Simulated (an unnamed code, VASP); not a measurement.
# NbGa3 in two plane-wave programs

Wanted: the spread between two codes on one cell, functional and k mesh. The cell is taken from a series of runs on this material, whose earlier steps may have relaxed, scaled, displaced or heated it; both programs get it as it stands.

Method: plane waves, with VASP 6.6.1 beside it; single point at LDA, in the unnamed code.

### 1. Set-up

Symmetry: I4/mmm, No. 139, tetragonal system. Conventional cell: a = 3.793 Å, b = 3.793 Å, c = 8.705 Å, α = 90.00°, β = 90.00°, γ = 90.00°. Nearest to Nb lie 12 Ga at 2.68 to 2.89 Å. Ga has 8 Ga at 2.68 to 2.89 Å and 4 Nb at 2.89 Å nearest. Nearest to Ga lie 4 Nb at 2.68 Å and 8 Ga at 2.89 Å. Farther neighbours are not listed.

### 2. The unnamed code: single point, LDA

The unnamed code runs on its default PAW (the set named soft_2) files.

A single point gives forces, pressure and levels at one fixed geometry, so differences don't come from the geometry; what else differs is listed under the comparison.

The input, input.yaml:

```yaml
crystal:
  lattice:
    - [-1.8965, 1.8965, 4.35245]
    - [1.8965, -1.8965, 4.35245]
    - [1.8965, 1.8965, -4.35245]
  atoms:
    - { symbol: Nb, position: [0.0, 0.0, 0.0] }
    - { symbol: Ga, position: [0.25, 0.75, 0.5] }
    - { symbol: Ga, position: [0.75, 0.25, 0.5] }
    - { symbol: Ga, position: [0.5, 0.5, 0.0] }
kpoints:
  mp_grid: { grid: [12, 12, 12] }
  band_path:
    path:
      - [[0.0, 0.0, 0.0], [0.0, 0.0, 0.5], [0.25, 0.25, 0.25], [0.0, 0.5, 0.0], [0.0, 0.0, 0.0], [0.5, 0.5, -0.5], [0.297466, 0.702534, -0.297466]]
      - [[-0.297466, 0.297466, 0.297466], [0.0, 0.0, 0.0]]
      - [[0.0, 0.0, 0.5], [-0.094931, 0.094931, 0.5]]
      - [[0.5, 0.5, -0.094931], [0.5, 0.5, -0.5]]
    npoints: 5
scf:
  occupations: { method: fermi_dirac, width: 0.05 }
  n_extra_bands: 10
hamiltonian:
  xc: lda
  pseudopotentials: { kind: paw }
output:
  forces: true
  stress: true
  dos:
    projected: true
    de: 0.05
    e_range: [-30, 12]
    nscf_kmesh: { grid: [18, 18, 18] }
  fatbands: true
  eigenstates:
    kpoints:
      - [0.0, 0.0, 0.0]
      - [0.03971408, -0.03971408, 0.03971408]
      - [0.07942817, -0.07942817, 0.07942817]
      - [0.11914225, -0.11914225, 0.11914225]
      - [0.15885633, -0.15885633, 0.15885633]
      - [0.19857042, -0.19857042, 0.19857042]
      - [0.2382845, -0.2382845, 0.2382845]
      - [0.27799858, -0.27799858, 0.27799858]
      - [0.31771267, -0.31771267, 0.31771267]
      - [0.35742675, -0.35742675, 0.35742675]
      - [0.39714083, -0.39714083, 0.39714083]
      - [0.43685492, -0.43685492, 0.43685492]
      - [0.476569, -0.476569, 0.476569]
      - [-0.48485875, -0.37842575, 0.437997]
      - [-0.4462865, -0.2802825, 0.399425]
      - [-0.40771425, -0.18213925, 0.360853]
      - [-0.369142, -0.083996, 0.322281]
      - [0.0, 0.0, -0.285146]
      - [0.0, 0.0, -0.336207]
      - [0.0, 0.0, -0.387268]
      - [0.0, 0.0, -0.438329]
      - [0.0, 0.0, -0.48939]
      - [0.0, 0.0, 0.459549]
      - [0.0, 0.0, 0.408488]
      - [0.0, 0.0, 0.357427]
      - [0.0, 0.0, 0.306366]
      - [0.0, 0.0, 0.255305]
      - [0.0, 0.0, 0.204244]
      - [0.0, 0.0, 0.153183]
      - [0.0, 0.0, 0.102122]
      - [0.0, 0.0, 0.051061]
      - [0.0546861, 0.0546861, -0.0070292]
      - [0.1093722, 0.1093722, -0.0140584]
      - [0.1640583, 0.1640583, -0.0210876]
      - [0.2187444, 0.2187444, -0.0281168]
      - [0.2734305, 0.2734305, -0.035146]
      - [0.3281166, 0.3281166, -0.0421752]
      - [0.3828027, 0.3828027, -0.0492044]
      - [0.4374888, 0.4374888, -0.0562336]
      - [0.4921749, 0.4921749, -0.0632628]
      - [-0.453139, -0.453139, -0.070292]
      - [-0.49171112, 0.44871787, 0.02785125]
      - [0.46971675, 0.35057475, 0.1259945]
      - [0.43114463, 0.25243163, 0.22413775]
      - [0.3925725, 0.1542885, 0.322281]
      - [0.35400038, 0.05614537, 0.42042425]
      - [0.31542825, -0.04199775, -0.4814325]
      - [0.27685613, -0.14014087, -0.38328925]
      - [0.238284, -0.238284, -0.285146]
      - [0.27799817, -0.27799817, -0.32486017]
      - [0.31771233, -0.31771233, -0.36457433]
      - [0.3574265, -0.3574265, -0.4042885]
      - [0.39714067, -0.39714067, -0.44400267]
      - [0.43685483, -0.43685483, -0.48371683]
    e_range: [-9.0, 4.0]
    unfold: { supercell_matrix: [[2, 0, -1], [0, 2, -1], [-1, -1, 2]] }
```

The run is started by

```console
$ dft run input.yaml --threads 4 --pin off --max-ram 8192MiB --backend cpu --events-out ev --progress --plain --runs-dir out
```

Numbers of over 12 decimals in the logs are rounded to 6 here.

Log:

```text
scf.n_extra_bands = 10 over 26 filled bands (N_el = 52.0): the run solves 36 bands
Engine: dft, x86_64-unknown-linux-gnu
Pseudopotentials: kind: paw
Pseudopotential: Nb, paw, valence charge 13, recommended cutoff 420 eV (normal), Nb.paw
Pseudopotential: Ga, paw, valence charge 13, recommended cutoff 420 eV (normal), Ga.paw
Functional definition: SPW92
  exchange = slater_x
  correlation = pw_c
Crystal: 4 atoms, lattice volume = 62.618 Å³
Basis set: ecut = 420 eV, 1227 PW (Γ)
Bands: 36, of which v1, the nominal top of the filled ones, is band 26 counted from 1 (25 counted from 0)
Symmetry: 16 space group operations
Space group: I4/mmm (ITA 139), of the structure as read, at distance tolerance 4.0e-5 Å
k-points: 163 of 1728
Non-local potential: Nb, projectors of the file, l = 0: 3, l = 1: 2, l = 2: 2, l = 3: 1
Non-local potential: Ga, projectors of the file, l = 0: 2, l = 1: 2, l = 2: 3, l = 3: 1
PAW form: soft (Blöchl's): semilocal exchange-correlation on the pseudo side does not see the compensation charge
PAW frozen core: Nb, regenerated for the run's functional, and the local potential with it (the file was generated under x = pbe(κ = 0.804, μ = 0.219515), c = pbe(β = 0.066725))
PAW frozen core: Ga, regenerated for the run's functional, and the local potential with it (the file was generated under x = pbe(κ = 0.804, μ = 0.219515), c = pbe(β = 0.066725))
PAW one-centre angular grid: Nb, 590 points (default); XC on 64 Gauss nodes
PAW one-centre angular grid: Ga, 590 points (default); XC on 64 Gauss nodes
Initial density: superposition of atomic densities (neutral atoms: chi_scale 0, normalization atom), corrected by the library's trained network
Initial wavefunctions: pseudopotential atomic-orbital guess
Functional: x = slater, c = lda
SCF iter   1: F=—  HF=-15564.972843 eV  |F-HF|=—  |Δ(HF+E_count)|=         —  Δρ=6.49e-3  dr2=1.13e-2  ethr=1.77e-3  ⟨swp⟩=6.0  Hψ=26570  notcnv=0  defer=10
preconditioner: auto → Kerker (q_TF=auto, 2.645 Å⁻¹)  [metal: Δε(μ)=0.039 eV  Ē_g=18.753 eV  σ=0.050 eV  W_gap=0.19  n_scr=14 (ndim 8)  ℏωp=33.2 eV  f_vac=0.000  D(μ)=0.76/eV (n_scr^D=2)]
SCF iter   2: F=—  HF=-15564.969926 eV  |F-HF|=—  |Δ(HF+E_count)|=   2.92e-3  Δρ=2.97e-3  dr2=3.26e-3  ethr=2.17e-5  ⟨swp⟩=2.0  Hψ=11659  notcnv=0  defer=271
SCF iter   3: F=—  HF=-15564.969325 eV  |F-HF|=—  |Δ(HF+E_count)|=   6.01e-4  Δρ=1.70e-3  dr2=1.19e-3  ethr=6.27e-6  ⟨swp⟩=2.0  Hψ=8783  notcnv=0  defer=271
SCF iter   4: F=—  HF=-15564.969043 eV  |F-HF|=—  |Δ(HF+E_count)|=   2.83e-4  Δρ=2.75e-4  dr2=6.08e-5  ethr=2.28e-6  ⟨swp⟩=2.6  Hψ=8785  notcnv=0  defer=271
SCF iter   5: F=—  HF=-15564.969021 eV  |F-HF|=—  |Δ(HF+E_count)|=   2.13e-5  Δρ=5.66e-5  dr2=2.29e-6  ethr=1.17e-7  ⟨swp⟩=2.2  Hψ=8708  notcnv=0  defer=271
SCF iter   6: F=—  HF=-15564.969021 eV  |F-HF|=—  |Δ(HF+E_count)|=   1.11e-7  Δρ=2.01e-5  dr2=3.46e-7  ethr=4.40e-9  ⟨swp⟩=2.0  Hψ=8996  notcnv=0  defer=271
SCF iter   7: F=—  HF=-15564.969021 eV  |F-HF|=—  |Δ(HF+E_count)|=   1.72e-8  Δρ=1.05e-5  dr2=6.10e-8  ethr=1.92e-10  ⟨swp⟩=8.5  Hψ=25747  notcnv=0
SCF iter   8: F=-15564.969021 eV  HF=-15564.969021 eV  |F-HF|=1.51e-8  |Δ(HF+E_count)|=   6.65e-8  Δρ=5.25e-6  dr2=1.50e-8  ethr=1.17e-10  ⟨swp⟩=4.5  Hψ=18729  notcnv=0
SCF 1 converged in 8 iterations: F = -15564.969021 eV  dr2 = 1.50e-8
  greatest PAW one-centre occupation: 0.997 electrons in one spin orbital (limit 2), on the Nb atom at site 0 (counted from 0), in its partial waves of l = 0
NSCF: frozen V_eff on 49 k-points
NSCF: frozen V_eff on 480 k-points
[...]
SCF converged after 8 iterations
Free energy (F): -15564.969021 eV
Harris-Foulkes:  -15564.969021 eV  (|F-HF|=1.51e-8)
Internal energy: -15564.962845 eV  (E = F + TS)
E sigma→0 (E₀):  -15564.965933 eV
Entropy (-TS):   -0.006176 eV (-1.544 meV/atom)
Fermi energy:    14.533148 eV
--- Per-component energies (eV) ---
  E_band       = -60.426293
  E_kinetic    = 746.441909
  E_local      = -5566.874225  (includes V_loc(G=0)·N_el)
  E_nonlocal   = 1401.616856
  E_hartree    = 2548.342078
  E_xc         = -384.064029
  E_vxc        = -392.503331  (∫ρ·V_xc dr)
  E_paw        = -8699.815951  (= ΣΔE_a)
  E_vpaw       = -1345.795122  (= ΣTr[D̂ρ^β])
  E_aug_tail   = -0.000386  (compensation charges beyond the density's cutoff)
  E_ewald      = -5616.220232
  E_core_change = 5.611134  (= ΣΔE_core)
  E_smearing   = -0.006176  (= −TS)
  E_closure    = -0.000000  (closes the sum)
  Σ components = -15564.969021   (vs F -15564.969021, Δ=0.00e0)
--- Forces (eV/Å), atoms counted from 1 ---
  atom   1  Nb    -0.00000000     0.00000000     0.00000000
  atom   2  Ga    -0.00000000    -0.00000000    -0.00000000
  atom   3  Ga     0.00000000     0.00000000     0.00000000
  atom   4  Ga     0.00000000    -0.00000000     0.00000000
  max |Σ_I F_I| component: 1.39e-17 eV/Å
--- Stress (GPa, compression-positive) ---
       -5.877201       0.000000       0.000000
        0.000000      -5.877201       0.000000
        0.000000       0.000000      -4.595779
  P = ⅓ Tr σ = -5.4501 GPa (-54.501 kbar)
--- Band table (eV; the first three rows and the last of 163) ---
  k-point 0: bands = [... 22 lower, 11.8682, 12.1942, 12.1942, 14.1358, 14.9074, 16.2261, 16.2261, 18.0624, ... 6 higher]
  k-point 1: bands = [... 22 lower, 11.4157, 11.7779, 12.4891, 13.9382, 15.0683, 16.3833, 16.5378, 17.1409, ... 6 higher]
  k-point 2: bands = [... 22 lower, 10.4414, 11.5897, 12.5342, 12.8815, 16.3674, 16.4485, 16.6416, 16.8278, ... 6 higher]
  k-point 162: bands = [... 22 lower, 12.9320, 12.9320, 13.4388, 14.5959, 14.5959, 14.9362, 17.4322, 18.8049, ... 6 higher]
```

Run time: 19 s. Hardware: 4 threads of Intel Xeon Platinum 8259CL at 2.50GHz (Skylake/Cascade Lake), shared host; peak memory 0.8 GiB.

The column dr2 measures how far the density is from self-consistency, as an energy; F and HF (Harris–Foulkes) agree once it is small.

### 3. VASP: single point, LDA

The same cell, functional (in two slightly different forms), mesh and smearing now go to VASP, with its own data sets and cutoff.

Lines of VASP's logs that name or quote its potential files are left out.

The input, INCAR:

```
SYSTEM = NbGa3
PREC = Accurate
ENCUT = 400
EDIFF = 1E-06
NELM = 100
ISMEAR = -1
SIGMA = 0.05
LREAL = .FALSE.
ALGO = Normal
GGA = CA
NBANDS = 32
LORBIT = 11
LWAVE = .FALSE.
LCHARG = .FALSE.
KPAR = 2
ISIF = 2
```

The input, POSCAR:

```
NbGa3
1.0
   -1.8965000000      1.8965000000      4.3524500000
    1.8965000000     -1.8965000000      4.3524500000
    1.8965000000      1.8965000000     -4.3524500000
Nb Ga
1 3
Direct
    0.0000000000      0.0000000000      0.0000000000
    0.2500000000      0.7500000000      0.5000000000
    0.7500000000      0.2500000000      0.5000000000
    0.5000000000      0.5000000000      0.0000000000
```

The input, KPOINTS:

```
Automatic mesh
0
Gamma
12 12 12
0 0 0
```

PAW data sets: Nb_sv and Ga_d (LDA family, release 64).

The run is started by

```console
$ mpirun -np 2 vasp_std
```

Log:

```text
[banner, memory and clock lines left out]
running    2 mpi-ranks, on    1 nodes
 distrk:  each k-point on    1 cores,    2 groups
 distr:  one band on    1 cores,    1 groups

 POSCAR found type information on POSCAR NbGa
 POSCAR found :  2 types and       4 ions
 LDA part: xc-table for (Slater(with rela. corr.)+CA(PZ))
 , standard interpolation
 POSCAR, INCAR and KPOINTS ok, starting setup
 FFT: planning ... GRIDC
 FFT: planning ... GRID_SOFT
 FFT: planning ... GRID
 WAVECAR not read
 entering main loop
       N       E                     dE             d eps       ncg     rms          rms(c)
DAV:   1     0.439440276942E+03    0.43944E+03   -0.22018E+04 11120   0.262E+03
DAV:   2     0.309060879841E+02   -0.40853E+03   -0.39976E+03 10712   0.599E+02
DAV:   3    -0.214961049133E+02   -0.52402E+02   -0.51656E+02 12856   0.172E+02
DAV:   4    -0.242394244233E+02   -0.27433E+01   -0.27259E+01 16656   0.378E+01
DAV:   5    -0.243181572986E+02   -0.78733E-01   -0.78638E-01 15240   0.582E+00    0.756E+00
DAV:   6    -0.236441842333E+02    0.67397E+00   -0.34237E+00 14520   0.114E+01    0.244E+00
DAV:   7    -0.235476676949E+02    0.96517E-01   -0.41490E-01 15952   0.577E+00    0.160E+00
DAV:   8    -0.235146572106E+02    0.33010E-01   -0.75294E-02 14040   0.341E+00    0.330E-01
DAV:   9    -0.235127173819E+02    0.19398E-02   -0.12944E-02 15392   0.246E+00    0.157E-01
DAV:  10    -0.235125900574E+02    0.12732E-03   -0.20689E-03 14536   0.872E-01    0.602E-02
DAV:  11    -0.235126054675E+02   -0.15410E-04   -0.53959E-04 15328   0.221E-01    0.164E-02
DAV:  12    -0.235125951939E+02    0.10274E-04   -0.51863E-05 15792   0.176E-01    0.634E-03
DAV:  13    -0.235125954313E+02   -0.23733E-06   -0.11619E-05 14584   0.893E-02    0.172E-03
DAV:  14    -0.235125960485E+02   -0.61729E-06   -0.79848E-06 11208   0.493E-02
   1 F= -.23512596E+02 E0= -.23509523E+02  d E =-.614577E-02
```

Hardware: 2 MPI ranks of Intel Xeon Platinum 8259CL at 2.50GHz (Skylake/Cascade Lake), shared host.

Parts of OUTCAR (step 3):

```text
ion  position               nearest neighbor table
   1  0.000  0.000  0.000-   4 2.68   4 2.68   4 2.68   4 2.68   3 2.89   2 2.89   3 2.89   2 2.89
                             3 2.89   3 2.89   2 2.89   2 2.89
   2  0.250  0.750  0.500-   3 2.68   3 2.68   3 2.68   3 2.68   4 2.89   1 2.89   4 2.89   4 2.89
                             1 2.89   1 2.89   4 2.89   1 2.89
   3  0.750  0.250  0.500-   2 2.68   2 2.68   2 2.68   2 2.68   4 2.89   1 2.89   4 2.89   1 2.89
                             4 2.89   4 2.89   1 2.89   1 2.89
   4  0.500  0.500  0.000-   1 2.68   1 2.68   1 2.68   1 2.68   3 2.89   2 2.89   3 2.89   3 2.89
                             2 2.89   2 2.89   3 2.89   2 2.89

  LATTYP: Found a body centered tetragonal cell.
 ALAT       =     3.7930000000
 C/A-ratio  =     2.2949907725

 Subroutine GETGRP returns: Found 16 space group operations
 (whereof 16 operations were pure point group operations)

The static configuration has the point symmetry D_4h.

 Found    163 irreducible k-points:

   k-points           NKPTS =    163   k-points in BZ     NKDIM =    163   number of bands    NBANDS=     32

   dimension x,y,z NGX =    36 NGY =   36 NGZ =   36
   dimension x,y,z NGXF=    72 NGYF=   72 NGZF=   72

   ENCUT  =  400.0 eV  29.40 Ry    5.42 a.u.   8.34  8.34  8.34*2*pi/ulx,y,z

   NELECT =      52.0000    total number of electrons

 k-points in reciprocal lattice and weights: Automatic mesh
   0.00000000  0.00000000  0.00000000       0.001
   0.08333333 -0.00000000  0.00000000       0.005
   0.16666667 -0.00000000  0.00000000       0.005
   0.25000000 -0.00000000  0.00000000       0.005
   0.33333333 -0.00000000  0.00000000       0.005
   0.41666667 -0.00000000  0.00000000       0.005
   0.50000000 -0.00000000  0.00000000       0.002
   0.08333333  0.08333333  0.00000000       0.005
   0.16666667  0.08333333  0.00000000       0.009
[...]
-0.41666667 -0.41666667  0.41666667       0.001
   0.50000000  0.50000000  0.50000000       0.001

 average (electrostatic) potential at core
       1 -79.6358       2 -62.6495       3 -62.6495       4 -62.7490

 E-fermi :   8.9962

 k-point     1 :       0.0000    0.0000    0.0000
  band No.  band energies     occupation
    ...
     22       5.5107      2.00000
     23       6.3284      2.00000
     24       6.6571      2.00000
     25       6.6571      2.00000
     26       8.6251      1.99880
     27       9.3688      0.00116
     28      10.6913      0.00000
     29      10.6913      0.00000
     30      12.5400      0.00000
     31      12.6972      0.00000
    ...

 k-point     2 :       0.0833   -0.0000    0.0000
  band No.  band energies     occupation
    ...
     22       5.4480      2.00000
     23       6.1854      2.00000
     24       6.4744      2.00000
     25       6.7262      2.00000
     26       8.8841      1.80771
     27       9.1914      0.03947
     28      10.3374      0.00000
     29      11.2598      0.00000
     30      11.8425      0.00000
     31      12.6946      0.00000
    ...

 k-point     3 :       0.1667   -0.0000    0.0000
  band No.  band energies     occupation
    ...
     22       4.9214      2.00000
     23       5.9494      2.00000
     24       6.6113      2.00000
     25       6.9087      2.00000
     26       8.1961      2.00000
     27       9.6653      0.00000
     28      10.3300      0.00000
     29      11.1867      0.00000
     30      12.0059      0.00000
     31      12.8339      0.00000
    ...

  Total       -2.3828179     -2.3828179     -1.9132906      0.0000000      0.0000000     -0.0000000
  in kB      -60.9680016    -60.9680016    -48.9544357      0.0000000      0.0000000     -0.0000000
  external PRESSURE =     -56.9634796 kB  Pullay stress =       0.0000000 kB

  energy-cutoff  :      400.00
  volume of cell :       62.62
      direct lattice vectors                 reciprocal lattice vectors
    -1.896500000  1.896500000  4.352450000     0.000000000  0.263643554  0.114877827
     1.896500000 -1.896500000  4.352450000     0.263643554  0.000000000  0.114877827
     1.896500000  1.896500000 -4.352450000     0.263643554  0.263643554  0.000000000

 POSITION                                       TOTAL-FORCE (eV/Angst)
 -----------------------------------------------------------------------------------
      0.00000      0.00000      0.00000        -0.000000      0.000000      0.000000
      1.89650     -0.00000      2.17623        -0.000000     -0.000000     -0.000000
     -0.00000      1.89650      2.17623         0.000000     -0.000000      0.000000
      0.00000      0.00000      4.35245        -0.000000      0.000000      0.000000
 -----------------------------------------------------------------------------------
    total drift:                               -0.000000      0.000000      0.000000

  FREE ENERGIE OF THE ION-ELECTRON SYSTEM (eV)
  ---------------------------------------------------
  free  energy   TOTEN  =       -23.5125960485 eV

  energy  without entropy=      -23.5064502780  energy(sigma->0) =      -23.50952316

 total charge
# of ion       s       p       d       tot
------------------------------------------
    1        2.130   5.983   2.629  10.743
    2        0.888   0.838   9.992  11.717
    3        0.888   0.838   9.992  11.717
    4        0.986   0.795  10.002  11.783
--------------------------------------------------
tot          4.892   8.454  32.614  45.960

[... 3 further parts left out ...]
```

The run ends at a pressure of -5.70 GPa.

### 4. Side by side

Known differences besides the potentials themselves: the two LDA forms differ slightly; the cutoff is 420 eV in the unnamed code and 400 eV in VASP; VASP's log shows a relativistic correction to its local exchange, the unnamed code's none. Total energies have different zeros and are not compared.

The two programs side by side:

```csv
quantity,unnamed code,VASP,difference
pressure (GPa),-5.45,-5.70,+0.25
```

### 5. What came out

| Item | Value |
| --- | --- |
| difference in pressure (single point, LDA) | 0.25 GPa |

What this shows: The difference in pressure is 0.25 GPa (single point, LDA), within the 1 GPa picked in this series as the mark of a large difference. Such differences can come from data sets, numerical settings and the points named under the comparisons, not from the functional's error against experiment.

[Lines on the potential files, build, host, timing and source positions are cut from VASP's logs without a mark.]

[Logs are printed without paths, hosts, clocks, repeated set-up lines and the standing remarks that a program may print on its own settings, such as how far it seeks lower states.]

[Hosts, paths, dates, database ids (printed as entryN), source tags and the programs' standing remarks are cut or masked in the printed files.]
